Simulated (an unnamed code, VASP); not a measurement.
# Cross-check of Rb2NiF6 (Fm-3m) between VASP and the unnamed code, part 2 of 2

Wanted: the spread between two codes on one cell, functional and k mesh. The cell is taken from a series of runs on this material, whose earlier steps may have relaxed, scaled, displaced or heated it; both programs get it as it stands.

VASP 6.6.1 and the unnamed code.

So far: Set-up; the unnamed code: relaxation of cell and atoms, PBEsol.

### Step 3. VASP: relaxation of cell and atoms, PBEsol

Level of this step: VASP Kohn-Sham DFT of a periodic cell, PBEsol, VASP PAW PBE potentials, recommended, no spin polarisation; plane waves and PAW (Rb_sv, Ni, F) (VASP).

The same cell, functional, mesh and smearing now go to VASP, with its own data sets.

Lines of VASP's logs that name or quote its potential files are left out.

File INCAR:

```
PREC = Accurate
ENCUT = 600
EDIFF = 1E-7
ISMEAR = -1
SIGMA = 0.01
LREAL = False
LASPH = True
NELM = 60
ALGO = Normal
ISIF = 3
LWAVE = False
LCHARG = False
GGA = PS
IBRION = 2
NSW = 80
EDIFFG = -0.01
```

File POSCAR:

```
Rb2NiF6
1.0
    0.0000000000      4.1795730000      4.1795730000
    4.1795730000      0.0000000000      4.1795730000
    4.1795730000      4.1795730000      0.0000000000
Rb Ni F
2 1 6
Direct
    0.7500000000      0.7500000000      0.7500000000
    0.2500000000      0.2500000000      0.2500000000
    0.0000000000      0.0000000000      0.0000000000
    0.7863528000      0.2136472000      0.7863528000
    0.2136472000      0.2136472000      0.7863528000
    0.7863528000      0.7863528000      0.2136472000
    0.2136472000      0.7863528000      0.2136472000
    0.2136472000      0.7863528000      0.7863528000
    0.7863528000      0.2136472000      0.2136472000
```

File KPOINTS:

```
regular mesh
0
Gamma
  6 6 6
```

PAW data sets: Rb_sv, Ni and F (PBE family, release 64).

The run is started by

```console
$ mpirun -np 1 vasp_std > vasp.out
```

Numbers of over 12 decimals in the logs are rounded to 6 here.

What it wrote:

```text
[banner, memory and clock lines left out]
POSCAR found type information on POSCAR RbNiF
 POSCAR found :  3 types and       9 ions
|                                                                             |
|                                                                             |
|     You enforced a specific xc type in the INCAR file but a different       |
|     [... a line on the potential file left out ...]
|     I HOPE YOU KNOW WHAT YOU ARE DOING!                                     |
|                                                                             |

 LDA part: xc-table for (Slater+PW92), standard interpolation
 POSCAR, INCAR and KPOINTS ok, starting setup
 FFT: planning ... GRIDC
 FFT: planning ... GRID_SOFT
 FFT: planning ... GRID
 WAVECAR not read
 entering main loop
N       E                     dE             d eps       ncg     rms          rms(c)
DAV:   1     0.775972344950E+03    0.77597E+03   -0.38673E+04  1344   0.185E+03
DAV:   2     0.314742020003E+02   -0.74450E+03   -0.70633E+03  1594   0.445E+02
DAV:   3    -0.480198701008E+02   -0.79494E+02   -0.78965E+02  1510   0.167E+02
DAV:   4    -0.513371865617E+02   -0.33173E+01   -0.33101E+01  1992   0.295E+01
DAV:   5    -0.514089729437E+02   -0.71786E-01   -0.71766E-01  1884   0.411E+00    0.309E+01
DAV:   6    -0.504066959619E+02    0.10023E+01   -0.77420E+01  1572   0.994E+01    0.425E+01
DAV:   7    -0.399044627082E+02    0.10502E+02   -0.21990E+01  1528   0.702E+01    0.752E+00
DAV:   8    -0.399002933187E+02    0.41694E-02   -0.26556E+00  1864   0.107E+01    0.365E+00
DAV:   9    -0.398840307663E+02    0.16263E-01   -0.28923E-01  1734   0.719E+00    0.156E+00
DAV:  10    -0.398779066380E+02    0.61241E-02   -0.41538E-02  1932   0.389E+00    0.368E-01
DAV:  11    -0.398775107702E+02    0.39587E-03   -0.10954E-02  1852   0.111E+00    0.108E-01
DAV:  12    -0.398782908072E+02   -0.78004E-03   -0.22051E-03  1920   0.604E-01    0.147E-01
DAV:  13    -0.398780796494E+02    0.21116E-03   -0.12776E-03  1980   0.555E-01    0.337E-02
DAV:  14    -0.398780937986E+02   -0.14149E-04   -0.15164E-04  1438   0.666E-02    0.235E-02
DAV:  15    -0.398780866208E+02    0.71779E-05   -0.15471E-05  2114   0.629E-02    0.388E-03
DAV:  16    -0.398780867786E+02   -0.15783E-06   -0.37299E-06  1522   0.113E-02    0.163E-03
DAV:  17    -0.398780867654E+02    0.13174E-07   -0.20409E-07  1350   0.268E-03
   1 F= -.39878087E+02 E0= -.39878087E+02  d E =-.398781E+02
[...]
2 F= -.39878694E+02 E0= -.39878694E+02  d E =-.606969E-03
[...]
3 F= -.39879381E+02 E0= -.39879381E+02  d E =-.129469E-02
[...]
4 F= -.39879381E+02 E0= -.39879381E+02  d E =-.129436E-02
[...]
5 F= -.39879564E+02 E0= -.39879564E+02  d E =-.182748E-03
[...]
6 F= -.39879803E+02 E0= -.39879803E+02  d E =-.422224E-03
       N       E                     dE             d eps       ncg     rms          rms(c)
DAV:   1    -0.398925440687E+02   -0.12741E-01   -0.68320E-01  1344   0.544E+00    0.866E-01
DAV:   2    -0.398816942995E+02    0.10850E-01   -0.47660E-02  1752   0.212E+00    0.336E-01
DAV:   3    -0.398822148016E+02   -0.52050E-03   -0.10689E-02  1680   0.182E+00    0.406E-01
DAV:   4    -0.398800550526E+02    0.21597E-02   -0.30956E-03  1808   0.108E+00    0.579E-02
DAV:   5    -0.398799777673E+02    0.77285E-04   -0.56562E-04  1808   0.146E-01    0.296E-02
DAV:   6    -0.398799758068E+02    0.19605E-05   -0.34108E-05  1788   0.344E-02    0.130E-02
DAV:   7    -0.398799752026E+02    0.60419E-06   -0.47202E-06  1730   0.204E-02    0.547E-03
DAV:   8    -0.398799745543E+02    0.64834E-06   -0.15291E-06  1526   0.809E-03    0.286E-03
DAV:   9    -0.398799745546E+02   -0.29831E-09   -0.92485E-08   858   0.215E-03
   7 F= -.39879975E+02 E0= -.39879975E+02  d E =-.593424E-03
[... lines that VASP prints between these steps are left out, but for these:]
 ZBRENT: interpolating
 ZBRENT: accuracy reached
 ZBRENT: increasing intervall
 reached required accuracy - stopping structural energy minimisation
```

Hardware: 1 MPI rank of an x86-64 processor (model not recorded), shared host.

From OUTCAR (step 3):

```text
 ion  position               nearest neighbor table
   1  0.750  0.750  0.750-   4 2.97   6 2.97   8 2.97   6 2.97   7 2.97   9 2.97   4 2.97   5 2.97
                             9 2.97   5 2.97   7 2.97   8 2.97   3 3.62   3 3.62   3 3.62   3 3.62
   2  0.250  0.250  0.250-   4 2.97   6 2.97   9 2.97   6 2.97   7 2.97   8 2.97   4 2.97   5 2.97
                             8 2.97   5 2.97   7 2.97   9 2.97   3 3.62   3 3.62   3 3.62   3 3.62
   3  0.000  0.000  0.000-   4 1.79   5 1.79   6 1.79   7 1.79   8 1.79   9 1.79   1 3.62   1 3.62
                             1 3.62   2 3.62   2 3.62   2 3.62   2 3.62   1 3.62
   4  0.786  0.214  0.786-   3 1.79   1 2.97   1 2.97   2 2.97   2 2.97
   5  0.214  0.214  0.786-   3 1.79   1 2.97   2 2.97   1 2.97   2 2.97
   6  0.786  0.786  0.214-   3 1.79   1 2.97   1 2.97   2 2.97   2 2.97
   7  0.214  0.786  0.214-   3 1.79   1 2.97   2 2.97   1 2.97   2 2.97
   8  0.214  0.786  0.786-   3 1.79   1 2.97   1 2.97   2 2.97   2 2.97
   9  0.786  0.214  0.214-   3 1.79   1 2.97   2 2.97   1 2.97   2 2.97

----------------------------------------------------------------------------------------

  volume of cell :     146.0245

  direct lattice vectors                    reciprocal lattice vectors
     0.000000000  4.179573000  4.179573000    -0.119629445  0.119629445  0.119629445
     4.179573000  0.000000000  4.179573000     0.119629445 -0.119629445  0.119629445
     4.179573000  4.179573000  0.000000000     0.119629445  0.119629445 -0.119629445

[...]
7     -22.6717      2.00000
      8     -22.6593      2.00000
      9      -9.1232      2.00000
     10      -9.1089      2.00000
     11      -9.0273      2.00000
     12      -9.0264      2.00000
     13      -8.9125      2.00000
     14      -8.8535      2.00000
     15      -6.9310      2.00000
     16      -6.8685      2.00000
     17      -6.5791      2.00000
     18      -6.1024      2.00000
     19      -6.0730      2.00000
     20      -5.9396      2.00000
     21      -5.4539      2.00000
     22      -5.3272      2.00000
     23      -5.2741      2.00000
     24      -3.7732      2.00000
     25      -3.7468      2.00000
     26      -3.7453      2.00000
     27      -3.7249      2.00000
     28      -3.6491      2.00000
     29      -3.5244      2.00000
     30      -3.1322      2.00000
     31      -3.1186      2.00000
     32      -3.0517      2.00000
     33      -2.5193      2.00000
     34      -2.4607      2.00000
     35      -2.4118      2.00000
     36      -0.5652      0.00000
     37      -0.4480      0.00000
     38       7.2042      0.00000
     39       7.6355      0.00000
     40       7.8434      0.00000
     41       8.4471      0.00000
     42       8.4825      0.00000

 k-point    13 :       0.5000    0.5000    0.0000
  band No.  band energies     occupation
      1     -24.8444      2.00000
      2     -24.8041      2.00000
      3     -23.4776      2.00000
      4     -22.7663      2.00000
      5     -22.7663      2.00000
      6     -22.7312      2.00000
      7     -22.6922      2.00000
      8     -22.6474      2.00000
      9      -9.1459      2.00000
     10      -9.1459      2.00000
     11      -9.0510      2.00000
     12      -8.9136      2.00000
     13      -8.9136      2.00000
     14      -8.8006      2.00000
     15      -6.9770      2.00000
     16      -6.8316      2.00000
     17      -6.5519      2.00000
     18      -6.2214      2.00000
     19      -5.9704      2.00000
     20      -5.9704      2.00000
     21      -5.3931      2.00000
     22      -5.3931      2.00000
     23      -5.2874      2.00000
     24      -3.9554      2.00000
     25      -3.8027      2.00000
     26      -3.6632      2.00000
     27      -3.6632      2.00000
     28      -3.5533      2.00000
     29      -3.5533      2.00000
     30      -3.1779      2.00000
     31      -3.1779      2.00000
     32      -2.9872      2.00000
     33      -2.6195      2.00000
     34      -2.3963      2.00000
     35      -2.3963      2.00000
     36      -0.6713      0.00000
     37      -0.3822      0.00000
     38       6.9962      0.00000
     39       7.5238      0.00000
     40       7.9109      0.00000
     41       8.2228      0.00000
     42       8.5458      0.00000

 k-point    14 :       0.5000    0.3333    0.1667
  band No.  band energies     occupation
      1     -24.8549      2.00000
      2     -24.8084      2.00000
      3     -23.4588      2.00000
      4     -22.7687      2.00000
      5     -22.7580      2.00000
      6     -22.7429      2.00000
      7     -22.6735      2.00000
      8     -22.6552      2.00000
      9      -9.1762      2.00000
     10      -9.1436      2.00000
     11      -9.0626      2.00000
     12      -8.9627      2.00000
     13      -8.9427      2.00000
     14      -8.9078      2.00000
     15      -6.9232      2.00000
     16      -6.8566      2.00000
     17      -6.6145      2.00000
     18      -6.0954      2.00000
     19      -5.9832      2.00000
     20      -5.9220      2.00000
     21      -5.4409      2.00000
     22      -5.3566      2.00000
     23      -5.2490      2.00000
     24      -3.8084      2.00000
     25      -3.7635      2.00000
     26      -3.6940      2.00000
     27      -3.6522      2.00000
     28      -3.6080      2.00000
     29      -3.5201      2.00000
     30      -3.1261      2.00000
     31      -3.1000      2.00000
     32      -3.0280      2.00000
     33      -2.5263      2.00000
     34      -2.4418      2.00000
     35      -2.4091      2.00000
     36      -0.5542      0.00000
     37      -0.4261      0.00000
     38       6.5510      0.00000
     39       7.7238      0.00000
     40       7.9966      0.00000
     41       8.2312      0.00000
     42       8.4894      0.00000

 k-point    15 :      -0.3333    0.3333    0.1667
  band No.  band energies     occupation
      1     -24.8280      2.00000
      2     -24.8259      2.00000
      3     -23.4708      2.00000
      4     -22.7725      2.00000
      5     -22.7498      2.00000
      6     -22.7484      2.00000
      7     -22.6712      2.00000
      8     -22.6598      2.00000
      9      -9.1293      2.00000
     10      -9.0963      2.00000
     11      -9.0386      2.00000
     12      -9.0276      2.00000
     13      -8.8965      2.00000
     14      -8.8636      2.00000
     15      -6.9306      2.00000
     16      -6.8692      2.00000
     17      -6.5786      2.00000
     18      -6.1174      2.00000
     19      -6.0516      2.00000
     20      -5.9457      2.00000
     21      -5.4595      2.00000
     22      -5.3092      2.00000
     23      -5.2867      2.00000
     24      -3.8058      2.00000
     25      -3.7423      2.00000
     26      -3.7385      2.00000
     27      -3.6912      2.00000
     28      -3.6486      2.00000
     29      -3.5366      2.00000
     30      -3.1522      2.00000
     31      -3.0807      2.00000
     32      -3.0712      2.00000
     33      -2.5036      2.00000
     34      -2.4807      2.00000
     35      -2.4066      2.00000
     36      -0.5648      0.00000
     37      -0.4484      0.00000
     38       7.2486      0.00000
     39       7.5096      0.00000
     40       7.9235      0.00000
     41       8.4164      0.00000
     42       8.6735      0.00000

------------------------ aborting loop because EDIFF is reached ----------------------------------------

  FORCE on cell =-STRESS in cart. coord.  units (eV):
  Direction    XX          YY          ZZ          XY          YZ          ZX
  --------------------------------------------------------------------------------------
  augment   280.02229   280.02229   280.02229    -0.00016    -0.00016    -0.00016
  -------------------------------------------------------------------------------------
  Total       -0.0125249     -0.0125249     -0.0125249      0.0000000      0.0000000      0.0000000
  in kB       -0.1357842     -0.1357842     -0.1357842      0.0000000      0.0000000      0.0000000
  external PRESSURE =      -0.1357842 kB  Pullay stress =       0.0000000 kB

 VOLUME and BASIS-vectors are now :
 -----------------------------------------------------------------------------
  energy-cutoff  :      600.00
  volume of cell :      147.79
      direct lattice vectors                 reciprocal lattice vectors
    -0.000000000  4.196324232  4.196324232    -0.119151899  0.119151899  0.119151899
     4.196324232  0.000000000  4.196324232     0.119151899 -0.119151899  0.119151899
     4.196324232  4.196324232  0.000000000     0.119151899  0.119151899 -0.119151899

 POSITION                                       TOTAL-FORCE (eV/Angst)
 -----------------------------------------------------------------------------------
      6.29449      6.29449      6.29449         0.000000      0.000000      0.000000
      2.09816      2.09816      2.09816        -0.000000     -0.000000      0.000000
      0.00000      0.00000      0.00000         0.000000     -0.000000      0.000000
      4.19632      6.60326      4.19632         0.000000     -0.001626      0.000000
      4.19632      4.19632      1.78939         0.000000      0.000000      0.001626
      4.19632      4.19632      6.60326         0.000000      0.000000     -0.001626
      4.19632      1.78939      4.19632         0.000000      0.001626      0.000000
      6.60326      4.19632      4.19632        -0.001626      0.000000      0.000000
      1.78939      4.19632      4.19632         0.001626      0.000000      0.000000
 -----------------------------------------------------------------------------------
    total drift:                                0.000000     -0.000000     -0.000000

  FREE ENERGIE OF THE ION-ELECTRON SYSTEM (eV)
  ---------------------------------------------------
  free  energy   TOTEN  =       -39.8799745546 eV

  energy  without entropy=      -39.8799745546  energy(sigma->0) =      -39.87997455

 reached required accuracy - stopping structural energy minimisation

[... 1 further part left out ...]
```

### Step 4. Side by side

Known differences besides the potentials themselves: the data sets hold 78 valence electrons in the unnamed code (on its default PAW (the set named soft_2) files) and 70 in VASP; the cutoff is 420 eV in the unnamed code and 600 eV in VASP; the unnamed code makes its cores anew for this functional, VASP keeps those of its PBE data sets; the unnamed code adds a Pulay correction to the stress that steers its cell, VASP none. Total energies have different zeros and are not compared.

The two programs side by side:

```tsv
quantity	unnamed code	VASP	difference
volume (Å³)	149.01	147.79	+0.83 %
edge a after relaxation, in the typed setting (Å)	5.951	5.934	+0.28 %
```

### Step 5. Results

| Property | Result |
| --- | --- |
| difference in volume (relaxation of cell and atoms, PBEsol) | 0.83 % |

What this shows: The difference in volume is 0.83 % (relaxation of cell and atoms, PBEsol), within the 1.2 % picked in this series as the mark of a large difference, as far as the stopping tolerances let one tell. The data sets hold unlike numbers of valence electrons (78 in the unnamed code and 70 in VASP), so part of the differences may come from the potentials. How closely two codes agree says nothing of how well the functional describes the real material.

[Lines on the potential files, build, host, timing and source positions are cut from VASP's logs without a mark.]

[Logs are printed without paths, hosts, clocks, repeated set-up lines and the standing remarks that a program may print on its own settings, such as how far it seeks lower states.]

[Hosts, paths, dates, database ids (printed as entryN), source tags and the programs' standing remarks are cut or masked in the printed files.]

[VASP runs that did not converge can be left out without a line of their own.]
